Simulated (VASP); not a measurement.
# CsRb3 (I4/mmm) in VASP: single point with PBEsol

Aim: the single point of CsRb3 with PBEsol.

Program: VASP 6.6.1. These are calculated values, not measurements. Logs are shortened: lines on timing, memory, paths and dates and some standing lists are left out, and cuts for length are marked.

## 1. The cell of the first run

It takes space group I4/mmm (No. 139, tetragonal). Conventional cell: a = 7.403 Å, b = 7.403 Å, c = 14.835 Å, α = 90.00°, β = 90.00°, γ = 90.00°.

## 2. Single point, PBEsol

The input, INCAR:

```
SYSTEM = CsRb3
  ALGO = Normal
  EDIFF = 1E-7
  ENCUT = 520
  GGA = PS
  ISIF = 2
  ISMEAR = 0
  LASPH = .True.
  LCHARG = .True.
  LELF = .True.
  LREAL = .False.
  LVHAR = .True.
  LWAVE = .False.
  NBANDS = 26
  NELM = 100
  PREC = Accurate
  SIGMA = 0.1
```

The input, KPOINTS:

```
k-points
0
Gamma
  8 8 8
  0 0 0
```

The input, POSCAR:

```
CsRb3
1.0
   -3.7012650600      3.7012650600      7.4176897000
    3.7012650600     -3.7012650600      7.4176897000
    3.7012650600      3.7012650600     -7.4176897000
Cs Rb
1 3
Direct
    0.0000000000      0.0000000000      0.0000000000
    0.7500000000      0.2500000000      0.5000000000
    0.2500000000      0.7500000000      0.5000000000
    0.5000000000      0.5000000000      0.0000000000
```

Potentials or basis: VASP PAW PBE potentials, release 64 (Cs_sv, Rb_sv).

On the command line:

```sh
cat potpaw_PBE.64/Cs_sv/POTCAR potpaw_PBE.64/Rb_sv/POTCAR > POTCAR
mpirun -np 1 vasp_std > vasp.out
```

OUTCAR:

```text
SYSTEM = CsRb3
   EDIFF = 1E-7
   ENCUT = 520
   GGA = PS
   ISIF = 2
   ISMEAR = 0
   LASPH = .True.
   LREAL = .False.
   NELM = 100
   PREC = Accurate

 ion  position               nearest neighbor table
   1  0.000  0.000  0.000-
   2  0.750  0.250  0.500-   3 5.23   3 5.23   3 5.23   3 5.23   4 5.24   4 5.24   4 5.24   4 5.24

   3  0.250  0.750  0.500-   2 5.23   2 5.23   2 5.23   2 5.23   4 5.24   4 5.24   4 5.24   4 5.24

   4  0.500  0.500  0.000-   3 5.24   2 5.24   2 5.24   3 5.24   2 5.24   3 5.24   3 5.24   2 5.24

  LATTYP: Found a body centered tetragonal cell.
 ALAT       =     7.4025301200
 C/A-ratio  =     2.0040957834

  Lattice vectors:

 A1 = (  -3.7012650600,   3.7012650600,   7.4176897000)
 A2 = (   3.7012650600,  -3.7012650600,   7.4176897000)
 A3 = (   3.7012650600,   3.7012650600,  -7.4176897000)

Analysis of symmetry for initial positions (statically):
=====================================================================
 Subroutine PRICEL returns:
 Original cell was already a primitive cell.

 Routine SETGRP: Setting up the symmetry group for a
 body centered tetragonal supercell.

 Subroutine GETGRP returns: Found 16 space group operations
 (whereof 16 operations were pure point group operations)
 out of a pool of 16 trial point group operations.

The static configuration has the point symmetry D_4h.

Analysis of symmetry for dynamics (positions and initial velocities):
=====================================================================
 Subroutine PRICEL returns:
 Original cell was already a primitive cell.

 Routine SETGRP: Setting up the symmetry group for a
 body centered tetragonal supercell.

 Subroutine GETGRP returns: Found 16 space group operations
 (whereof 16 operations were pure point group operations)
 out of a pool of 16 trial point group operations.

The dynamic configuration has the point symmetry D_4h.

 Subroutine INISYM returns: Found 16 space group operations
 (whereof 16 operations are pure point group operations),
 and found     1 'primitive' translations

----------------------------------------------------------------------------------------

                                     Primitive cell

  volume of cell :     406.4705

  direct lattice vectors                    reciprocal lattice vectors
    -3.701265060  3.701265060  7.417689700     0.000000000  0.135088947  0.067406432
     3.701265060 -3.701265060  7.417689700     0.135088947  0.000000000  0.067406432
     3.701265060  3.701265060 -7.417689700     0.135088947  0.135088947  0.000000000

  length of vectors
     9.078592764  9.078592764  9.078592764     0.150972351  0.150972351  0.191044621

  position of ions in fractional coordinates (direct lattice)
     0.000000000  0.000000000  0.000000000
     0.750000000  0.250000000  0.500000000
     0.250000000  0.750000000  0.500000000
     0.500000000  0.500000000  0.000000000

  ion indices of the primitive-cell ions
   primitive index   ion index
                 1           1
                 2           2
                 3           3
                 4           4

----------------------------------------------------------------------------------------

 KPOINTS: k-points

Automatic generation of k-mesh.
 Grid dimensions read from file:
 generate k-points for:    8    8    8

 Generating k-lattice:

  Cartesian coordinates                     Fractional coordinates (reciprocal lattice)
     0.000000000  0.016886118  0.008425804     0.125000000  0.000000000 -0.000000000
     0.016886118  0.000000000  0.008425804     0.000000000  0.125000000 -0.000000000
     0.016886118  0.016886118  0.000000000     0.000000000  0.000000000  0.125000000

  Length of vectors
     0.018871544  0.018871544  0.023880578

  Shift w.r.t. Gamma in fractional coordinates (k-lattice)
     0.000000000  0.000000000  0.000000000

 Subroutine IBZKPT returns following result:
 ===========================================

 Found     59 irreducible k-points:

 Following reciprocal coordinates:
            Coordinates               Weight
  0.000000  0.000000  0.000000      1.000000
  0.125000  0.000000 -0.000000      8.000000
  0.250000  0.000000 -0.000000      8.000000
  0.375000  0.000000  0.000000      8.000000
  0.500000  0.000000 -0.000000      4.000000
  0.125000  0.125000 -0.000000      8.000000
[... 16 lines left out ...]
  0.250000  0.125000  0.125000     16.000000
  0.375000  0.125000  0.125000      8.000000
 [... further k-points ...]
   k-points           NKPTS =     59   k-points in BZ     NKDIM =     59   number of bands    NBANDS=     26
   number of dos      NEDOS =    301   number of ions     NIONS =      4
   total plane-waves  NPLWV = 343000
   dimension x,y,z NGX =    70 NGY =   70 NGZ =   70
   dimension x,y,z NGXF=   140 NGYF=  140 NGZF=  140
   ions per type =               1   3
   NGX,Y,Z   is equivalent  to a cutoff of  12.82, 12.82, 12.82 a.u.
   NGXF,Y,Z  is equivalent  to a cutoff of  25.64, 25.64, 25.64 a.u.
 SYSTEM =  CsRb3
   PREC   = accura    normal or accurate (medium, high low for compatibility)
   ISTART =      0    job   : 0-new  1-cont  2-samecut
   ICHARG =      2    charge: 1-file 2-atom 10-const
   ISPIN  =      1    spin polarized calculation?
   LNONCOLLINEAR =      F non collinear calculations
   LSORBIT =      F    spin-orbit coupling
   LASPH  =      T    aspherical Exc in radial PAW
   ENCUT  =  520.0 eV  38.22 Ry    6.18 a.u.  16.88 16.88 16.88*2*pi/ulx,y,z
   NELM   =    100;   NELMIN=  2; NELMDL= -5     # of ELM steps
   EDIFF  = 0.1E-06   stopping-criterion for ELM
   LREAL  =      F    real-space projection
   EDIFFG = 0.1E-05   stopping-criterion for IOM
   NSW    =      0    number of steps for IOM
   IBRION =     -1    ionic relax: 0-MD 1-quasi-New 2-CG
   NFREE  =      0    steps in history (QN), initial steepest desc. (CG)
   ISIF   =      2    stress and relaxation
   ISYM   =      2    0-nonsym 1-usesym 2-fastsym
   POTIM  = 0.5000    time-step for ionic-motion
   TEBEG  =    0.0;   TEEND  =   0.0 temperature during run
   PSTRESS=    0.0 pullay stress
   NELECT =      36.0000    total number of electrons
   NUPDOWN=      -1.0000    fix difference up-down
   EMIN   =  10.00;   EMAX   =-10.00  energy-range for DOS
   EFERMI =   0.00;   METHOD = LEGACY
   ISMEAR =     0;   SIGMA  =   0.10  broadening in eV -4-tet -1-fermi 0-gaus
   EFERMI_NEDOS =   21; number of points for ismear=-14 and -15
   IALGO  =     38    algorithm
   IMIX   =      4    mixing-type and parameters
     AMIX     =   0.40;   BMIX     =  1.00
     AMIX_MAG =   1.60;   BMIX_MAG =  1.00
  volume/ion in A,a.u.               =     101.62       685.75
  Fermi-wavevector in a.u.,A,eV,Ry     =   0.729736  1.379002  7.245309  0.532515
  Thomas-Fermi vector in A             =   1.821532
   LORBIT       =      0    0 simple, 1 ext, 2 COOP (PROOUT), +10 PAW based schemes
   GGA     = PS    functional components
   LHFCALC =     F    Hartree Fock is set to
   AEXX    =    0.0000 exact exchange contribution
   IVDW    =     0    specifies the selected vdW correction
   LEPSILON=     F    determine dielectric tensor
   LRPA    =     F    only Hartree local field effects (RPA)
 non-spin polarized calculation
 Gauss-broadening in eV      SIGMA  =   0.10
  energy-cutoff  :      520.00
  volume of cell :      406.47
 maximum number of plane-waves:     10992
 NGX is ok and might be reduce to    70
   NGX = 33   NGY = 33   NGZ = 33

 number of electron      36.0000000 magnetization

 Free energy of the ion-electron system (eV)
  ---------------------------------------------------
  ext. energy  EPLUGINS =         0.00000000
  ---------------------------------------------------
  free energy    TOTEN  =        -3.99829395 eV

  energy without entropy =       -3.97919186  energy(sigma->0) =       -3.98874290

 E-fermi :  -0.0367     XC(G=0):  -5.3928

 val. band max:       -0.0509610322   @ k =   0.2500   0.2500   0.2500
 cond. band min:      -0.0275532952   @ k =  -0.1250  -0.3750   0.1250
 fundamental gap:      0.0234077370
 Fermi energy:        -0.0367464816

 k-point     1 :       0.0000    0.0000    0.0000
  band No.  band energies     occupation
      1     -28.9292      2.00000
      2     -28.9277      2.00000
      3     -28.9173      2.00000
      4     -23.8607      2.00000
      5     -13.0349      2.00000
      6     -13.0298      2.00000
[... 18 lines left out ...]
     25       1.5535      0.00000
     26       1.5535      0.00000

 k-point     2 :       0.1250    0.0000   -0.0000
  band No.  band energies     occupation
      1     -28.9292      2.00000
      2     -28.9278      2.00000
      3     -28.9173      2.00000
      4     -23.8607      2.00000
      5     -13.0346      2.00000
      6     -13.0290      2.00000
[... 18 lines left out ...]
     25       1.4916      0.00000
     26       1.6296      0.00000

 k-point     3 :       0.2500    0.0000   -0.0000
  band No.  band energies     occupation
      1     -28.9290      2.00000
      2     -28.9279      2.00000
      3     -28.9173      2.00000
      4     -23.8607      2.00000
      5     -13.0329      2.00000
      6     -13.0276      2.00000
[... 18 lines left out ...]
     25       1.6978      0.00000
     26       1.7014      0.00000

 k-point     4 :       0.3750    0.0000    0.0000
  band No.  band energies     occupation
      1     -28.9287      2.00000
      2     -28.9282      2.00000
      3     -28.9173      2.00000
      4     -23.8607      2.00000
      5     -13.0311      2.00000
      6     -13.0260      2.00000
[... 18 lines left out ...]
     25       1.7414      0.00000
     26       2.0414      0.00000

 k-point     5 :       0.5000    0.0000   -0.0000
  band No.  band energies     occupation
      1     -28.9285      2.00000
      2     -28.9284      2.00000
      3     -28.9173      2.00000
      4     -23.8607      2.00000
      5     -13.0312      2.00000
      6     -13.0230      2.00000
[... 18 lines left out ...]
     25       1.7555      0.00000
     26       2.1715      0.00000

 k-point     6 :       0.1250    0.1250   -0.0000
  band No.  band energies     occupation
      1     -28.9291      2.00000
      2     -28.9278      2.00000
      3     -28.9173      2.00000
      4     -23.8607      2.00000
      5     -13.0345      2.00000
      6     -13.0301      2.00000
[... 427 lines left out ...]
 k-point    21 :       0.5000    0.5000   -0.0000
  band No.  band energies     occupation
      1     -28.9284      2.00000
      2     -28.9284      2.00000
      3     -28.9174      2.00000
      4     -23.8607      2.00000
      5     -13.0413      2.00000
      6     -13.0343      2.00000
[... 18 lines left out ...]
     25       1.8498      0.00000
     26       2.0744      0.00000

 k-point    22 :       0.1250    0.1250    0.1250
  band No.  band energies     occupation
      1     -28.9288      2.00000
      2     -28.9281      2.00000
      3     -28.9173      2.00000
      4     -23.8607      2.00000
      5     -13.0370      2.00000
      6     -13.0279      2.00000
[... 18 lines left out ...]
     25       2.0860      0.00000
     26       2.0985      0.00000

 k-point    23 :       0.2500    0.1250    0.1250
  band No.  band energies     occupation
      1     -28.9286      2.00000
      2     -28.9282      2.00000
      3     -28.9173      2.00000
      4     -23.8607      2.00000
      5     -13.0366      2.00000
      6     -13.0296      2.00000
[... 18 lines left out ...]
     25       2.0049      0.00000
     26       2.2008      0.00000

 k-point    24 :       0.3750    0.1250    0.1250
  band No.  band energies     occupation
      1     -28.9284      2.00000
      2     -28.9284      2.00000
      3     -28.9173      2.00000
      4     -23.8607      2.00000
      5     -13.0353      2.00000
      6     -13.0307      2.00000
[... 18 lines left out ...]
     25       2.0393      0.00000
     26       2.2407      0.00000

 [... further k-points ...]
[... 5 lines left out ...]
  --------------------------------------------------------------------------------------
  -------------------------------------------------------------------------------------
  Total       -0.5796136     -0.5796136     -0.5934939      0.0000000      0.0000000     -0.0000000
  in kB       -2.2846525     -2.2846525     -2.3393641      0.0000000      0.0000000     -0.0000000
  external PRESSURE =      -2.3028897 kB  Pullay stress =       0.0000000 kB

 VOLUME and BASIS-vectors are now :
 -----------------------------------------------------------------------------
  energy-cutoff  :      520.00
  volume of cell :      406.47
      direct lattice vectors                 reciprocal lattice vectors
    -3.701265060  3.701265060  7.417689700     0.000000000  0.135088947  0.067406432
     3.701265060 -3.701265060  7.417689700     0.135088947  0.000000000  0.067406432
     3.701265060  3.701265060 -7.417689700     0.135088947  0.135088947  0.000000000

 POSITION                                       TOTAL-FORCE (eV/Angst)
 -----------------------------------------------------------------------------------
      0.00000      0.00000      0.00000         0.000000      0.000000      0.000000
      0.00000      3.70127      3.70884        -0.000000     -0.000000      0.000000
      3.70127      0.00000      3.70884         0.000000      0.000000     -0.000000
      0.00000      0.00000      7.41769         0.000000      0.000000     -0.000000
 -----------------------------------------------------------------------------------
    total drift:                               -0.000000     -0.000000      0.000000

  FREE ENERGIE OF THE ION-ELECTRON SYSTEM (eV)
  ---------------------------------------------------
  free  energy   TOTEN  =        -3.9982939452 eV

  energy  without entropy=       -3.9791918559  energy(sigma->0) =       -3.98874290
```

Wall time 18 min (1 thread of Intel Xeon Platinum 8259CL at 2.50GHz (Skylake/Cascade Lake), shared host); peak memory 1 GiB.

What came out:

```
Free energy            : -3.9983 eV
Pressure               : -0.2 GPa
Band gap on the k mesh : zero (bands 18 and 19 overlap by 1.12 eV)
```

Levels at points of the mesh, in eV from the Fermi level:
| k point | band 16 | band 17 | band 18 | band 19 | band 20 | band 21 |
| --- | --- | --- | --- | --- | --- | --- |
| (0.00, 0.00, 0.00) | -10.61 | -1.83 | 0.53 | 0.90 | 1.19 | 1.26 |
| (0.50, 0.00, 0.00) | -10.61 | -0.81 | -0.80 | 0.46 | 0.61 | 1.33 |
| (0.50, 0.50, 0.00) | -10.61 | -0.30 | -0.24 | 0.01 | 0.20 | 0.64 |
| (0.50, 0.50, 0.50) | -10.61 | -1.00 | -1.00 | 0.44 | 0.66 | 1.35 |

Caveat: the PAW data sets were made with another functional, which shifts forces and pressure a little; spin-orbit coupling is left out, which moves the levels of the heavy elements.

The gap in the log of VASP goes by the Fermi energy; the results here count the filled bands.